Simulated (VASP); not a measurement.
# Na2AlZnF7 (Imma) in VASP: electric field gradients with r2SCAN

Aim: the electric field gradients of Na2AlZnF7 with r2SCAN.

Everything below comes from runs of VASP 6.6.1. Logs are shortened: lines on timing, memory, paths and dates and some standing lists are left out, and cuts for length are marked.

**1. The cell of the first run**

Symmetry: Imma, No. 74, orthorhombic system. The conventional cell has a = 7.092 Å, b = 10.092 Å, c = 7.337 Å, α = 90.00°, β = 90.00°, γ = 90.00°. Within 3.2 Å of Na (site symmetry 2/m) lie 8 F at 2.45 to 2.71 Å. Within 2.9 Å of Na (site symmetry 2/m) lie 8 F at 2.19 to 2.67 Å. Within 2.4 Å of Al (site symmetry 2/m) lie 6 F at 1.80 to 1.85 Å. Within 2.7 Å of Zn (site symmetry 2/m) lie 6 F at 2.01 Å. Within 2.4 Å of F (site symmetry 1) lie 1 Al at 1.80 Å and 1 Zn at 2.01 Å. F (site symmetry mm2) has 2 Zn at 2.01 Å and 4 F at 2.65 Å and 2 Na at 2.67 Å within 2.7 Å. Within 2.5 Å of F (site symmetry m) lie 1 Al at 1.85 Å and 3 Na at 2.19 to 2.45 Å and 2 F at 2.50 Å.

**2. Electric field gradients, r2SCAN**

Contents of POSCAR:

```
Na2AlZnF7
1.0
   -3.5460000000      5.0460000000      3.6685000000
    3.5460000000     -5.0460000000      3.6685000000
    3.5460000000      5.0460000000     -3.6685000000
Na Al Zn F
4 2 2 14
Direct
    0.0000000000      0.0000000000      0.5000000000
    0.0000000000      0.5000000000      0.0000000000
    0.0000000000      0.0000000000      0.0000000000
    0.5000000000      0.0000000000      0.5000000000
    0.5000000000      0.5000000000      0.0000000000
    0.0000000000      0.5000000000      0.5000000000
    0.5000000000      0.5000000000      0.5000000000
    0.5000000000      0.0000000000      0.0000000000
    0.8260261343      0.6255997219      0.5750259390
    0.5505737829      0.2510001953      0.9249740610
    0.1739738657      0.7489998047      0.7995735876
    0.4494262171      0.3744002781      0.7004264124
    0.1739738657      0.3744002781      0.4249740610
    0.4494262171      0.7489998047      0.0750259390
    0.8260261343      0.2510001953      0.2004264124
    0.5505737829      0.6255997219      0.2995735876
    0.3706645603      0.1206645603      0.2500000000
    0.6293354397      0.8793354397      0.7500000000
    0.1403916387      0.7238998598      0.4164917789
    0.8074080809      0.7238998598      0.0835082211
    0.8596083613      0.2761001402      0.5835082211
    0.1925919191      0.2761001402      0.9164917789
```

Contents of INCAR.step1:

```
SYSTEM = Na2AlZnF7
ALGO = Normal
EDIFF = 1E-4
ENCUT = 520
GGA = PE
ISMEAR = -5
LASPH = .TRUE.
LCHARG = .FALSE.
LREAL = Auto
LWAVE = .TRUE.
NBANDS = 95
NELM = 100
PREC = Accurate
SIGMA = 0.1
```

Contents of INCAR.step2:

```
SYSTEM = Na2AlZnF7
ALGO = Normal
EDIFF = 1E-8
ENCUT = 520
ISIF = 2
ISMEAR = -5
ISTART = 1
LASPH = .TRUE.
LCHARG = .FALSE.
LEFG = .TRUE.
LMIXTAU = .TRUE.
LREAL = Auto
LWAVE = .FALSE.
METAGGA = R2SCAN
NBANDS = 95
NELM = 100
PREC = Accurate
SIGMA = 0.1
```

Contents of KPOINTS:

```
k-points
0
G
  4 4 4
  0 0 0
```

Potentials or basis: VASP PAW PBE potentials, release 64 (Na_pv, Al, Zn, F).

Launch:

```bash
$ cat potpaw_PBE.64/Na_pv/POTCAR potpaw_PBE.64/Al/POTCAR potpaw_PBE.64/Zn/POTCAR potpaw_PBE.64/F/POTCAR > POTCAR
$ cp INCAR.step1 INCAR
$ mpirun -np 1 vasp_std > vasp.out
$ cp INCAR.step2 INCAR
$ mpirun -np 1 vasp_std > vasp.out
```

OUTCAR:

```text
SYSTEM = Na2AlZnF7
   EDIFF = 1E-8
   ENCUT = 520
   ISIF = 2
   ISMEAR = -5
   ISTART = 1
   LASPH = .TRUE.
   LREAL = Auto
   METAGGA = R2SCAN
   NELM = 100
   PREC = Accurate

 ion  position               nearest neighbor table
   1  0.000  0.000  0.500-
   2  0.000  0.500  0.000-
   3  0.000  0.000  0.000-  20 2.19  22 2.19
   4  0.500  0.000  0.500-  19 2.19  21 2.19
   5  0.500  0.500  0.000-  10 1.80  12 1.80  14 1.80  16 1.80  20 1.85  22 1.85
   6  0.000  0.500  0.500-   9 1.80  13 1.80  11 1.80  15 1.80  19 1.85  21 1.85
   7  0.500  0.500  0.500-   9 2.01  12 2.01  13 2.01  16 2.01  17 2.01  18 2.01
   8  0.500  0.000  0.000-  10 2.01  11 2.01  14 2.01  15 2.01  17 2.01  18 2.01
   9  0.826  0.626  0.575-   6 1.80   7 2.01
  10  0.551  0.251  0.925-   5 1.80   8 2.01
  11  0.174  0.749  0.800-   6 1.80   8 2.01
  12  0.449  0.374  0.700-   5 1.80   7 2.01
  13  0.174  0.374  0.425-   6 1.80   7 2.01
  14  0.449  0.749  0.075-   5 1.80   8 2.01
  15  0.826  0.251  0.200-   6 1.80   8 2.01
  16  0.551  0.626  0.300-   5 1.80   7 2.01
  17  0.371  0.121  0.250-   7 2.01   8 2.01
  18  0.629  0.879  0.750-   7 2.01   8 2.01
  19  0.140  0.724  0.416-   6 1.85   4 2.19
  20  0.807  0.724  0.084-   5 1.85   3 2.19
  21  0.860  0.276  0.584-   6 1.85   4 2.19
  22  0.193  0.276  0.916-   5 1.85   3 2.19

  LATTYP: Found a body centered orthorhombic cell.
 ALAT       =     7.0920000000
 B/A-ratio  =     1.0345459673
 C/A-ratio  =     1.4230118443

  Lattice vectors:

 A1 = (   3.5460000000,  -5.0460000000,  -3.6685000000)
 A2 = (  -3.5460000000,  -5.0460000000,   3.6685000000)
 A3 = (  -3.5460000000,   5.0460000000,  -3.6685000000)

Analysis of symmetry for initial positions (statically):
=====================================================================
 Subroutine PRICEL returns:
 Original cell was already a primitive cell.

 Routine SETGRP: Setting up the symmetry group for a
 body centered orthorhombic supercell.

 Subroutine GETGRP returns: Found  8 space group operations
 (whereof  4 operations were pure point group operations)
 out of a pool of  8 trial point group operations.

The static configuration has the point symmetry C_2h.
 The point group associated with its full space group is D_2h.

Analysis of symmetry for dynamics (positions and initial velocities):
=====================================================================
 Subroutine PRICEL returns:
 Original cell was already a primitive cell.

 Routine SETGRP: Setting up the symmetry group for a
 body centered orthorhombic supercell.

 Subroutine GETGRP returns: Found  8 space group operations
 (whereof  4 operations were pure point group operations)
 out of a pool of  8 trial point group operations.

The dynamic configuration has the point symmetry C_2h.
 The point group associated with its full space group is D_2h.

 Subroutine INISYM returns: Found  8 space group operations
 (whereof  4 operations are pure point group operations),
 and found     1 'primitive' translations

----------------------------------------------------------------------------------------

                                     Primitive cell

  volume of cell :     262.5636

  direct lattice vectors                    reciprocal lattice vectors
    -3.546000000  5.046000000  3.668500000     0.000000000  0.099088387  0.136295489
     3.546000000 -5.046000000  3.668500000     0.141003948  0.000000000  0.136295489
     3.546000000  5.046000000 -3.668500000     0.141003948  0.099088387  0.000000000

  length of vectors
     7.175940653  7.175940653  7.175940653     0.168508067  0.196108576  0.172338683

  position of ions in fractional coordinates (direct lattice)
     0.000000000  1.000000000  0.500000000
     0.000000000  0.500000000  1.000000000
     0.000000000  0.000000000  0.000000000
[... 116 lines left out ...]
   NFREE  =      0    steps in history (QN), initial steepest desc. (CG)
   ISIF   =      2    stress and relaxation
   ISYM   =      2    0-nonsym 1-usesym 2-fastsym
   POTIM  = 0.5000    time-step for ionic-motion
   TEBEG  =    0.0;   TEEND  =   0.0 temperature during run
   PSTRESS=    0.0 pullay stress
   NELECT =     156.0000    total number of electrons
   NUPDOWN=      -1.0000    fix difference up-down
   EMIN   =  10.00;   EMAX   =-10.00  energy-range for DOS
   EFERMI =   0.00;   METHOD = LEGACY
   ISMEAR =    -5;   SIGMA  =   0.10  broadening in eV -4-tet -1-fermi 0-gaus
   EFERMI_NEDOS =   21; number of points for ismear=-14 and -15
   IALGO  =     38    algorithm
   IMIX   =      4    mixing-type and parameters
     AMIX     =   0.40;   BMIX     =  1.00
     AMIX_MAG =   1.60;   BMIX_MAG =  1.00
  volume/ion in A,a.u.               =      11.93        80.54
  Fermi-wavevector in a.u.,A,eV,Ry     =   1.376274  2.600781 25.771200  1.894130
  Thomas-Fermi vector in A             =   2.501534
   LORBIT       =      0    0 simple, 1 ext, 2 COOP (PROOUT), +10 PAW based schemes
   METAGGA = R2SCAN    functional components
   LHFCALC =     F    Hartree Fock is set to
   AEXX    =    0.0000 exact exchange contribution
   IVDW    =     0    specifies the selected vdW correction
   LEPSILON=     F    determine dielectric tensor
   LRPA    =     F    only Hartree local field effects (RPA)
 non-spin polarized calculation
 Fermi weights with tetrahedron method with Bloechl corrections
  energy-cutoff  :      520.00
  volume of cell :      262.56
 maximum number of plane-waves:      7113
 NGX is ok and might be reduce to    54
   NGX = 27   NGY = 27   NGZ = 27

 number of electron     156.0000041 magnetization

 Free energy of the ion-electron system (eV)
  ---------------------------------------------------
  ext. energy  EPLUGINS =         0.00000000
  ---------------------------------------------------
  free energy    TOTEN  =      -160.06145763 eV

  energy without entropy =     -160.06145763  energy(sigma->0) =     -160.06145763

 E-fermi :  -0.9361     XC(G=0): -10.0543

 val. band max:       -0.9584114574   @ k =   0.0000   0.0000   0.0000
 cond. band min:       4.6945758442   @ k =   0.0000   0.0000   0.0000
 fundamental gap:      5.6529873016
 Fermi energy:        -0.9360912794

 k-point     1 :       0.0000    0.0000    0.0000
  band No.  band energies     occupation
      1     -24.4547      2.00000
      2     -24.2096      2.00000
      3     -23.9266      2.00000
      4     -23.9003      2.00000
      5     -23.7996      2.00000
      6     -23.7451      2.00000
[... 1663 lines left out ...]
     89      11.7166      0.00000
     90      11.9147      0.00000
 [bands above 90 left out]

------------------------ aborting loop because EDIFF is reached ----------------------------------------

  FORCE on cell =-STRESS in cart. coord.  units (eV):
  Direction    XX          YY          ZZ          XY          YZ          ZX
  --------------------------------------------------------------------------------------
  -------------------------------------------------------------------------------------
  Total       -2.7490549     -1.3825712     -1.6478607      0.0000000      0.0000000      0.0000000
  in kB      -16.7748834     -8.4365253    -10.0553357      0.0000000      0.0000000      0.0000000
  external PRESSURE =     -11.7555814 kB  Pullay stress =       0.0000000 kB

 VOLUME and BASIS-vectors are now :
 -----------------------------------------------------------------------------
  energy-cutoff  :      520.00
  volume of cell :      262.56
      direct lattice vectors                 reciprocal lattice vectors
    -3.546000000  5.046000000  3.668500000     0.000000000  0.099088387  0.136295489
     3.546000000 -5.046000000  3.668500000     0.141003948  0.000000000  0.136295489
     3.546000000  5.046000000 -3.668500000     0.141003948  0.099088387  0.000000000

 POSITION                                       TOTAL-FORCE (eV/Angst)
 -----------------------------------------------------------------------------------
      1.77300      2.52300     -1.83425        -0.000000      0.000000      0.000000
      1.77300     -2.52300      1.83425        -0.000000      0.000000      0.000000
      0.00000      0.00000      0.00000        -0.000000      0.000000     -0.000000
      0.00000      5.04600      0.00000        -0.000000      0.000000      0.000000
      0.00000      0.00000      3.66850        -0.000000      0.000000     -0.000000
      3.54600      0.00000      0.00000        -0.000000      0.000000      0.000000
[... 14 lines left out ...]
      0.00000      5.88876      2.02575         0.000000     -0.124919      0.165275
      3.54600      4.20324     -1.64275        -0.000000      0.124919      0.165275
 -----------------------------------------------------------------------------------
    total drift:                               -0.000000     -0.000000      0.000000

  FREE ENERGIE OF THE ION-ELECTRON SYSTEM (eV)
  ---------------------------------------------------
  free  energy   TOTEN  =      -160.0614576265 eV

  energy  without entropy=     -160.0614576265  energy(sigma->0) =     -160.06145763

 Electric field gradients (V/A^2)
---------------------------------------------------------------------
 ion       V_xx      V_yy      V_zz      V_xy      V_xz      V_yz
---------------------------------------------------------------------
   1      -2.917    -4.831     7.748     0.001    -3.975     0.001
   2      -2.917    -4.831     7.748     0.002     3.976     0.002
   3       6.492     6.943   -13.435     0.002     0.001     9.914
   4       6.493     6.942   -13.435     0.002     0.001    -9.910
   5      -6.699    -1.562     8.261     0.000    -0.000    -1.379
   6      -6.700    -1.561     8.262     0.000    -0.001     1.379
[... 14 lines left out ...]
  21     -33.499     0.643    32.855    -0.005    -0.005   -43.895
  22     -33.499     0.643    32.855    -0.004    -0.004    43.888
---------------------------------------------------------------------

 Electric field gradients after diagonalization (V/A^2)
 (convention: |V_zz| > |V_xx| > |V_yy|)
----------------------------------------------------------------------
 ion       V_xx      V_yy      V_zz     asymmetry (V_yy - V_xx)/ V_zz
----------------------------------------------------------------------
   1      -4.831    -4.235     9.066       0.066
   2      -4.831    -4.236     9.067       0.066
   3      10.970     6.492   -17.462       0.256
   4      10.967     6.493   -17.460       0.256
   5      -6.699    -1.752     8.451       0.585
   6      -6.700    -1.751     8.452       0.586
[... 14 lines left out ...]
  21     -33.499   -30.008    63.506       0.055
  22     -33.499   -30.000    63.499       0.055
----------------------------------------------------------------------

           NMR quadrupolar parameters

 Cq : quadrupolar parameter    Cq=e*Q*V_zz/h
 eta: asymmetry parameters     (V_yy - V_xx)/ V_zz
 Q  : nuclear electric quadrupole moment in mb (millibarn)
----------------------------------------------------------------------
 ion       Cq(MHz)       eta       Q (mb)
----------------------------------------------------------------------
   1       0.022       0.066       1.000
   2       0.022       0.066       1.000
   3      -0.042       0.256       1.000
   4      -0.042       0.256       1.000
   5       0.020       0.585       1.000
   6       0.020       0.586       1.000
[... 14 lines left out ...]
  21       0.154       0.055       1.000
  22       0.154       0.055       1.000
----------------------------------------------------------------------
```

It took 41 min on 1 thread of Intel Xeon 6975P-C (Granite Rapids), shared host; peak memory 0.59 GiB.

Results:

```
Free energy            : -160.0615 eV
Pressure               : -1.2 GPa
Largest force          : 0.207 eV/Å
Band gap on the k mesh : 5.65 eV, direct
```

Forces in eV/Å, atoms in the order of the input:
```
Na   0.000  0.000  0.000
Na   0.000  0.000  0.000
Na   0.000  0.000  0.000
Na   0.000  0.000  0.000
Al   0.000  0.000  0.000
Al   0.000  0.000  0.000
Zn   0.000  0.000  0.000
Zn   0.000  0.000  0.000
F   -0.147  0.038 -0.059
F    0.147 -0.038 -0.059
F   -0.147 -0.038  0.059
F    0.147  0.038  0.059
F    0.147 -0.038  0.059
F   -0.147  0.038  0.059
F    0.147  0.038 -0.059
F   -0.147 -0.038 -0.059
F    0.000  0.000  0.176
F    0.000  0.000 -0.176
F    0.000  0.125 -0.165
F    0.000 -0.125 -0.165
F    0.000 -0.125  0.165
F    0.000  0.125  0.165
```

Stress tensor (GPa, compression positive):
```
-1.68  0.00  0.00
 0.00 -0.84  0.00
 0.00  0.00 -1.01
```

Electric field gradients, principal values (V/Å²):
| atom | least | middle | greatest (by size) |
| --- | --- | --- | --- |
| 1 Na | -4.235 | -4.831 | 9.066 |
| 2 Na | -4.236 | -4.831 | 9.067 |
| 3 Na | 6.492 | 10.970 | -17.462 |
| 4 Na | 6.493 | 10.967 | -17.460 |
| 5 Al | -1.752 | -6.699 | 8.451 |
| 6 Al | -1.751 | -6.700 | 8.452 |
| 7 Zn | 7.525 | 14.275 | -21.800 |
| 8 Zn | 7.525 | 14.260 | -21.786 |
| 9 F | -18.874 | -54.384 | 73.258 |
| 10 F | -18.868 | -54.390 | 73.258 |
| 11 F | -18.868 | -54.383 | 73.251 |
| 12 F | -18.870 | -54.385 | 73.255 |
| 13 F | -18.874 | -54.384 | 73.258 |
| 14 F | -18.868 | -54.390 | 73.258 |
| 15 F | -18.868 | -54.383 | 73.251 |
| 16 F | -18.870 | -54.385 | 73.255 |
| 17 F | -1.957 | -46.846 | 48.803 |
| 18 F | -1.957 | -46.846 | 48.803 |
| 19 F | -30.008 | -33.499 | 63.506 |
| 20 F | -30.000 | -33.499 | 63.499 |
| 21 F | -30.008 | -33.499 | 63.506 |
| 22 F | -30.000 | -33.499 | 63.499 |

Caveat: without QUAD_EFG the Cq values of the log hold for a quadrupole moment of 1 mb, not for the nuclei; the PAW data sets were made with another functional, which shifts forces and pressure a little. A k mesh can miss the band edges.
